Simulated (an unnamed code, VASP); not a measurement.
# TaSe2: VASP beside the unnamed code, part 2 of 2

Wanted: the spread between two codes on one cell, functional and k mesh. The cell is taken from a series of runs on this material, whose earlier steps may have relaxed, scaled, displaced or heated it; both programs get it as it stands.

VASP 6.6.1 and the unnamed code.

So far: The structure; VASP: relaxation of cell and atoms, PBEsol, pair 1; the unnamed code: relaxation of cell and atoms, PBEsol, pair 1; Comparison.

**5. VASP: relaxation of cell and atoms, PBEsol, pair 2**

Level of this step: PBEsol; plane waves and PAW (Ta_pv, Se) (VASP).

The relaxed volume is the usual yardstick between codes: in a stiff, nearly cubic crystal its relative difference is about their pressure difference at one cell divided by the bulk modulus.

File INCAR:

```
SYSTEM = TaSe2
PREC = Accurate
ENCUT = 500
EDIFF = 1E-07
NELM = 120
ISMEAR = 1
SIGMA = 0.2
LREAL = .FALSE.
ALGO = Normal
GGA = PS
NBANDS = 17
LASPH = .TRUE.
LORBIT = 11
LWAVE = .FALSE.
LCHARG = .FALSE.
ISIF = 3
IBRION = 2
NSW = 80
EDIFFG = -0.005
GGA_COMPAT = .FALSE.
NELMIN = 4
KPAR = 2
```

File POSCAR:

```
TaSe2
1.0
    1.7104090000      0.9875050000      6.4816600000
   -1.7104090000      0.9875050000      6.4816600000
    0.0000000000     -1.9750100000      6.4816600000
Ta Se
1 2
Direct
    0.0000000000      0.0000000000      0.0000000000
    0.2476752098      0.2476752098      0.2476752098
    0.7523247902      0.7523247902      0.7523247902
```

File KPOINTS:

```
Automatic mesh
0
Gamma
9 9 9
0 0 0
```

PAW data sets: Ta_pv and Se (PBE family, release 64).

Run with:

```
$ mpirun -np 2 vasp_std
```

Numbers of over 12 decimals in the logs are rounded to 6 here.

What it wrote:

```text
[banner, memory and clock lines left out]
running    2 mpi-ranks, on    1 nodes
[...]
[... a notice as in an earlier step ...]

 LDA part: xc-table for (Slater+PW92), standard interpolation
 POSCAR, INCAR and KPOINTS ok, starting setup
[...]
entering main loop
       N       E                     dE             d eps       ncg     rms          rms(c)
DAV:   1     0.142251604663E+03    0.14225E+03   -0.11082E+04  2890   0.116E+03
DAV:   2    -0.176039307930E+02   -0.15986E+03   -0.15695E+03  3814   0.280E+02
DAV:   3    -0.237222311162E+02   -0.61183E+01   -0.60768E+01  3725   0.522E+01
DAV:   4    -0.237786011368E+02   -0.56370E-01   -0.56314E-01  3850   0.538E+00
[...]
DAV:  13    -0.226631282756E+02    0.89120E-06   -0.55532E-06  3735   0.161E-02    0.182E-03
DAV:  14    -0.226631284817E+02   -0.20604E-06   -0.77967E-07  3140   0.508E-03    0.156E-03
DAV:  15    -0.226631284686E+02    0.13064E-07   -0.81857E-08  2727   0.199E-03
   1 F= -.22663128E+02 E0= -.22662359E+02  d E =-.226631E+02
[... from here on, the cycles between the ionic steps are left out ...]
   2 F= -.22662983E+02 E0= -.22662253E+02  d E =0.145143E-03
   3 F= -.22663519E+02 E0= -.22662768E+02  d E =-.390355E-03
   4 F= -.22663720E+02 E0= -.22663026E+02  d E =-.201643E-03
   5 F= -.22663732E+02 E0= -.22663050E+02  d E =-.212729E-03
   6 F= -.22663732E+02 E0= -.22663051E+02  d E =-.212803E-03
   7 F= -.22663743E+02 E0= -.22663063E+02  d E =-.115907E-04
   8 F= -.22663772E+02 E0= -.22663092E+02  d E =-.405587E-04
   9 F= -.22663803E+02 E0= -.22663123E+02  d E =-.711532E-04
[...]
reached required accuracy - stopping structural energy minimisation
```

Parts of OUTCAR (step 5):

```text
  Total        0.0033930      0.0033930      0.0031625      0.0000000      0.0000000      0.0000000
  in kB        0.0830189      0.0830189      0.0773801      0.0000000      0.0000000      0.0000000
  external PRESSURE =       0.0811393 kB  Pullay stress =       0.0000000 kB

 POSITION                                       TOTAL-FORCE (eV/Angst)
 -----------------------------------------------------------------------------------
      0.00000      0.00000      0.00000        -0.000000     -0.000000     -0.000000
      0.00000      0.00000      4.80918         0.000000     -0.000000     -0.003265
      0.00000      0.00000     14.63991         0.000000      0.000000      0.003265
 -----------------------------------------------------------------------------------
    total drift:                               -0.000000     -0.000000      0.000000

  FREE ENERGIE OF THE ION-ELECTRON SYSTEM (eV)
  ---------------------------------------------------
  free  energy   TOTEN  =       -22.6638027797 eV

  energy  without entropy=      -22.6617646723  energy(sigma->0) =      -22.66312341

[... 1 part as in an earlier step ...]

[... 3 further parts left out ...]
[key lines of the parts left out:]
E-fermi :   4.5370
```

**6. The unnamed code: relaxation of cell and atoms, PBEsol, pair 2**

The same cell, functional, mesh and smearing now go to the unnamed code, which takes its cutoff from its data sets.

The cell is taken from a series of runs on this material, whose earlier steps may have relaxed, scaled, displaced or heated it; both programs get it as it stands.

File input.yaml:

```yaml
crystal:
  lattice:
    - [1.7104089064, 0.9875050425, 6.4816595037]
    - [-1.7104089064, 0.9875050425, 6.4816595037]
    - [0.0, -1.9750100851, 6.4816595037]
  atoms:
    - { symbol: Ta, position: [0.0, 0.0, 0.0] }
    - { symbol: Se, position: [0.2476752001, 0.2476752001, 0.2476752001] }
    - { symbol: Se, position: [0.7523247999, 0.7523247999, 0.7523247999] }
kpoints:
  mp_grid: { grid: [9, 9, 9] }
hamiltonian:
  xc: pbesol
  pseudopotentials: { kind: paw, paw: { folder: soft_1 }, xc_functional: pbe }
scf:
  occupations: { method: methfessel_paxton, width: 0.2 }
output:
  forces: true
  stress: true
  eigenvalues: true
relax:
  adjacent_minimum: "off"
  f_tol: 0.001
  max_steps: 60
  cell: { stress_tol: 0.01 }
```

Run with:

```
$ dft run input.yaml --threads 4 --pin off --max-ram 12288MiB --backend cpu --events-out ev --progress --plain --runs-dir out
```

What it wrote:

```text
[...]
Crystal: 3 atoms, lattice volume = 65.687 Å³
Basis set: ecut = 420 eV, 1287 PW (Γ), FFT grids on a1−a3, a2−a3, a3, exchange–correlation on 48×48×96 points (8 copies of the dense FFT grid, shifted against one another)
Bands: 27, of which v1, the nominal top of the filled ones, is band 23 counted from 1 (22 counted from 0)
Symmetry: 12 space group operations
[...]
--- Relaxed structure (4 steps of the walk, 3 accepted, 1 SCFs on fresh bases) ---
[...]
cell:  # Å, volume = 65.3679 Å³
    - [1.706782, 0.985411, 6.477657]
    - [-1.706782, 0.985411, 6.477657]
    - [0, -1.970822, 6.477657]
  atoms:
    - { symbol: Ta, position: [0, 0, 0] }
    - { symbol: Se, position: [0.247324, 0.247324, 0.247324] }
    - { symbol: Se, position: [0.752676, 0.752676, 0.752676] }
[key lines of the parts left out:]
SCF converged after 5 iterations
Free energy (F): -20658.269546 eV
Fermi energy:    11.334710 eV
P = ⅓ Tr σ = -0.0004 GPa (-0.004 kbar)
```

It took 12 s on 4 threads of Arm Neoverse V1, shared host; peak memory 0.47 GiB.

**7. Comparison**

What differs besides the data sets and the points named for the pairs above, as far as they apply: the data sets hold 45 valence electrons in the unnamed code (on its PAW soft_1 files) and 23 in VASP. Total energies have different zeros and are not compared.

The two programs side by side:

```tsv
quantity	unnamed code	VASP	difference
volume (Å³)	65.37	65.48	-0.17 %
edge a after relaxation, in the typed setting (Å)	6.771	6.776	-0.08 %
```

**8. The unnamed code: relaxation of cell and atoms, PBEsol, pair 3**

The relaxed volume is the usual yardstick between codes: in a stiff, nearly cubic crystal its relative difference is about their pressure difference at one cell divided by the bulk modulus.

The cell is taken from a series of runs on this material, whose earlier steps may have relaxed, scaled, displaced or heated it; both programs get it as it stands.

input.yaml, the sections that differ from step 6:

```yaml
crystal:
  lattice:
    - [1.7146675304, 0.9899637602, 6.4131166846]
    - [-1.7146675304, 0.9899637602, 6.4131166846]
    - [0.0, -1.9799275205, 6.4131166846]
  atoms:
    - { symbol: Ta, position: [0.0, 0.0, 0.0] }
    - { symbol: Se, position: [0.2467337396, 0.2467337396, 0.2467337396] }
    - { symbol: Se, position: [0.7532662604, 0.7532662604, 0.7532662604] }
kpoints:
  mp_grid: { grid: [12, 12, 12] }
scf:
  occupations: { method: gaussian, width: 0.1 }
relax:
  adjacent_minimum: "off"
  f_tol: 0.005
  max_steps: 80
  cell: { stress_tol: 0.05 }
# hamiltonian, output: as in step 6
```

What it wrote:

```text
[...]
Crystal: 3 atoms, lattice volume = 65.316 Å³
Basis set: ecut = 420 eV, 1287 PW (Γ), FFT grids on a1−a3, a2−a3, a3, exchange–correlation on 48×48×90 points (8 copies of the dense FFT grid, shifted against one another)
Bands: 27, of which v1, the nominal top of the filled ones, is band 23 counted from 1 (22 counted from 0)
Symmetry: 12 space group operations
[...]
--- Relaxed structure (5 steps of the walk, 5 accepted, 1 SCFs on fresh bases) ---
[...]
cell:  # Å, volume = 65.6866 Å³
    - [1.710409, 0.987505, 6.481660]
    - [-1.710409, 0.987505, 6.481660]
    - [0, -1.975010, 6.481660]
  atoms:
    - { symbol: Ta, position: [0, 0, 0] }
    - { symbol: Se, position: [0.247675, 0.247675, 0.247675] }
    - { symbol: Se, position: [0.752325, 0.752325, 0.752325] }
[key lines of the parts left out:]
SCF converged after 5 iterations
Free energy (F): -20658.281785 eV
Fermi energy:    11.310989 eV
P = ⅓ Tr σ = 0.0006 GPa (0.006 kbar)
```

Wall time 28 s (4 threads of Arm Neoverse V1, shared host); peak memory 0.58 GiB.

**9. VASP: relaxation of cell and atoms, PBEsol, pair 3**

The same cell, functional, mesh and smearing now go to VASP, with its own data sets.

INCAR, as its differences from that of step 5:

```diff
@@ -5,4 +5,4 @@
 NELM = 120
-ISMEAR = 1
-SIGMA = 0.2
+ISMEAR = 0
+SIGMA = 0.1
 LREAL = .FALSE.
```

File POSCAR:

```
TaSe2
1.0
    1.7146680000      0.9899640000      6.4131170000
   -1.7146680000      0.9899640000      6.4131170000
    0.0000000000     -1.9799280000      6.4131170000
Ta Se
1 2
Direct
    0.0000000000      0.0000000000      0.0000000000
    0.2467337646      0.2467337646      0.2467337646
    0.7532662354      0.7532662354      0.7532662354
```

File KPOINTS:

```
Automatic mesh
0
Gamma
12 12 12
0 0 0
```

Run with:

```
$ mpirun -np 2 vasp_std
```

What it wrote:

```text
[... set-up lines as in an earlier step ...]
 entering main loop
       N       E                     dE             d eps       ncg     rms          rms(c)
DAV:   1     0.141328676933E+03    0.14133E+03   -0.11039E+04  6466   0.116E+03
DAV:   2    -0.177083301056E+02   -0.15904E+03   -0.15643E+03  8427   0.281E+02
DAV:   3    -0.237381532737E+02   -0.60298E+01   -0.59905E+01  8381   0.520E+01
DAV:   4    -0.237932421650E+02   -0.55089E-01   -0.55034E-01  8478   0.530E+00
[...]
DAV:  13    -0.226747942031E+02    0.80096E-06   -0.60825E-06  8372   0.165E-02    0.183E-03
DAV:  14    -0.226747943906E+02   -0.18750E-06   -0.79677E-07  6930   0.505E-03    0.155E-03
DAV:  15    -0.226747943684E+02    0.22241E-07   -0.11481E-07  6110   0.232E-03
   1 F= -.22674794E+02 E0= -.22671286E+02  d E =-.226748E+02
[... from here on, the cycles between the ionic steps are left out ...]
   2 F= -.22675122E+02 E0= -.22671697E+02  d E =-.327502E-03
   3 F= -.22675139E+02 E0= -.22671699E+02  d E =-.344321E-03
   4 F= -.22675410E+02 E0= -.22672020E+02  d E =-.271060E-03
   5 F= -.22675422E+02 E0= -.22672046E+02  d E =-.283439E-03
   6 F= -.22675516E+02 E0= -.22672135E+02  d E =-.943585E-04
   7 F= -.22675732E+02 E0= -.22672335E+02  d E =-.309685E-03
   8 F= -.22675872E+02 E0= -.22672444E+02  d E =-.450333E-03
   9 F= -.22675920E+02 E0= -.22672499E+02  d E =-.471291E-04
  10 F= -.22675920E+02 E0= -.22672499E+02  d E =-.471347E-04
  11 F= -.22675929E+02 E0= -.22672515E+02  d E =-.990388E-05
  12 F= -.22675939E+02 E0= -.22672543E+02  d E =-.198710E-04
[...]
reached required accuracy - stopping structural energy minimisation
```

Parts of OUTCAR (step 9):

```text
  Total        0.0004702      0.0004702     -0.0010254      0.0000000      0.0000000      0.0000000
  in kB        0.0114516      0.0114516     -0.0249765      0.0000000      0.0000000      0.0000000
  external PRESSURE =      -0.0006911 kB  Pullay stress =       0.0000000 kB

 POSITION                                       TOTAL-FORCE (eV/Angst)
 -----------------------------------------------------------------------------------
      0.00000      0.00000      0.00000        -0.000000     -0.000000     -0.000000
      0.00000      0.00000      4.81706         0.000000      0.000000      0.000693
      0.00000      0.00000     14.63915         0.000000     -0.000000     -0.000693
 -----------------------------------------------------------------------------------
    total drift:                                0.000000      0.000000     -0.000000

  FREE ENERGIE OF THE ION-ELECTRON SYSTEM (eV)
  ---------------------------------------------------
  free  energy   TOTEN  =       -22.6759394663 eV

  energy  without entropy=      -22.6691463009  energy(sigma->0) =      -22.67254288

[... 1 part as in an earlier step ...]

[... 3 further parts left out ...]
[key lines of the parts left out:]
E-fermi :   4.5488
```

**10. Differences**

What differs besides the data sets and the points named for the pairs above, as far as they apply: the data sets hold 45 valence electrons in the unnamed code (on its PAW soft_1 files) and 23 in VASP. Total energies have different zeros and are not compared.

Compared:

```tsv
quantity	unnamed code	VASP	difference
volume (Å³)	65.69	65.78	-0.14 %
edge a after relaxation, in the typed setting (Å)	6.776	6.780	-0.06 %
```

**11. Outcome**

- difference in edge a after relaxation, in the typed setting (relaxation of cell and atoms, PBEsol, pair 1): -0.35 %
- difference in volume (relaxation of cell and atoms, PBEsol, pair 2): -0.17 %
- difference in volume (relaxation of cell and atoms, PBEsol, pair 3): -0.14 %

The difference in edge a after relaxation, in the typed setting is -0.35 % (relaxation of cell and atoms, PBEsol, pair 1), within the 1.2 % picked in this series as the mark of a large difference, as far as the stopping tolerances let one tell. The data sets hold unlike numbers of valence electrons (45 in the unnamed code and 23 in VASP), so part of the differences may come from the potentials. Such differences can come from data sets, numerical settings and the points named under the comparisons, not from the functional's error against experiment.

[Lines on the potential files, build, host, timing and source positions are cut from VASP's logs without a mark.]

[Logs are printed without paths, hosts, clocks, repeated set-up lines and the standing remarks that a program may print on its own settings, such as how far it seeks lower states.]

[Hosts, paths, dates, database ids (printed as entryN), source tags and the programs' standing remarks are cut or masked in the printed files.]

[VASP runs that did not converge can be left out without a line of their own.]
